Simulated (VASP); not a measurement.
A VASP 6.6.1 single-point calculation on PbS

INCAR

```
LWAVE = .FALSE.
IBRION = -1
EDIFF = 1E-7
NELM = 66
LREAL = .FALSE.
PREC = Accurate
LASPH = .TRUE.
ENCUT = 520
ISIF = 2
ALGO = Damped
NBANDS = 17
NSW = 0
GGA = PE
TIME = 8
ISMEAR = -1
LCHARG = .FALSE.
SIGMA = 0.02
```

KPOINTS

```
KPOINTS created by Atomic Simulation Environment
0
Gamma
8 8 8
0 0 0
```

POSCAR

```
Pb S
 1.0000000000000000
     2.1005109573003633    1.2127305665719976    3.2350120170895811
    -2.1005109573003633    1.2127305665719976    3.2350120170895811
     0.0000000000000000   -2.4254611333273726    3.2350120170208374
 Pb  S
   1   1
Cartesian
  0.0000000000000002 -0.0000000001793406  9.4913841992705876
 -0.0000000000000001 -0.0000000000875838  4.6352791845540775
```

The recommended PBE PAW datasets give the neutral cell 20 valence electrons.

Command

```
mpirun -np 1 vasp_std
```

Question: Predict the outcome of this run.

Answer: It didn't converge.

OSZICAR

```
N       E                     dE             d eps       ncg     rms           ort
DAV:   1     0.248502364914E+03    0.24850E+03   -0.89310E+03  1105   0.144E+03
DAV:   2     0.640162026384E+02   -0.18449E+03   -0.17839E+03  1105   0.374E+02
DAV:   3     0.824630899453E+01   -0.55770E+02   -0.54230E+02  1105   0.219E+02
DAV:   4    -0.518091446250E+01   -0.13427E+02   -0.13265E+02  1105   0.117E+02
DAV:   5    -0.887372680765E+01   -0.36928E+01   -0.36745E+01  1105   0.498E+01
SDA:   6    -0.786674343149E+01    0.10070E+01   -0.20453E+02  1105   0.256E+01   0.000E+00
DMP:   7     0.110913368868E+03    0.11878E+03   -0.25113E+04  1105   0.308E+03  -0.180E+02
DMP:   8     0.115049723859E+04    0.10396E+04   -0.14512E+05  1105   0.181E+04  -0.204E+02
DMP:   9     0.493547372988E+03   -0.65695E+03   -0.93771E+04  1105   0.115E+04  -0.708E+02
DMP:  10     0.977982673391E+03    0.48444E+03   -0.27192E+05  1105   0.336E+04  -0.118E+03
...
DMP:  58     0.263284971347E+03    0.27517E+01   -0.20523E+03  1105   0.209E+02  -0.142E+02
DMP:  59     0.257401248755E+03   -0.58837E+01   -0.15431E+03  1105   0.155E+02  -0.114E+02
DMP:  60     0.251088737410E+03   -0.63125E+01   -0.19198E+03  1105   0.194E+02  -0.139E+02
DMP:  61     0.252003421015E+03    0.91468E+00   -0.17123E+03  1105   0.173E+02  -0.123E+02
DMP:  62     0.235331281302E+03   -0.16672E+02   -0.12460E+03  1105   0.118E+02  -0.115E+02
DMP:  63     0.239797761757E+03    0.44665E+01   -0.12252E+03  1105   0.116E+02  -0.111E+02
DMP:  64     0.234189339677E+03   -0.56084E+01   -0.79541E+02  1105   0.759E+01  -0.706E+01
DMP:  65     0.239959764983E+03    0.57704E+01   -0.12273E+03  1105   0.142E+02  -0.348E+01
DMP:  66     0.215848666472E+03   -0.24111E+02   -0.50678E+02  1105   0.424E+01  -0.628E+01
   1 F= 0.21584867E+03 E0= 0.21584867E+03  d E =0.000000E+00
```

Standard output (part)

```
POSCAR found type information on POSCAR PbS
 POSCAR found :  2 types and       2 ions
 LDA part: xc-table for (Slater+PW92), standard interpolation
 POSCAR, INCAR and KPOINTS ok, starting setup
 WAVECAR not read
 entering main loop
 final diagonalization occupied
|     The electronic self-consistency was not achieved in the given           |
|     number of steps (NELM). The forces and other quantities evaluated       |
|     might not be reliable so examine the results carefully. If you find     |
|     spurious results, we suggest increasing NELM, if you were close to      |
|     convergence or switching to a different ALGO or adjusting the           |
|     density mixing parameters otherwise.                                    |
```

The fault: damping step far too long.

The VASP run behind this (2 atoms in its input) lasted 1.7 min of wall time on one MPI rank of Intel Xeon Platinum 8488C. The host was shared, so the time is rough.
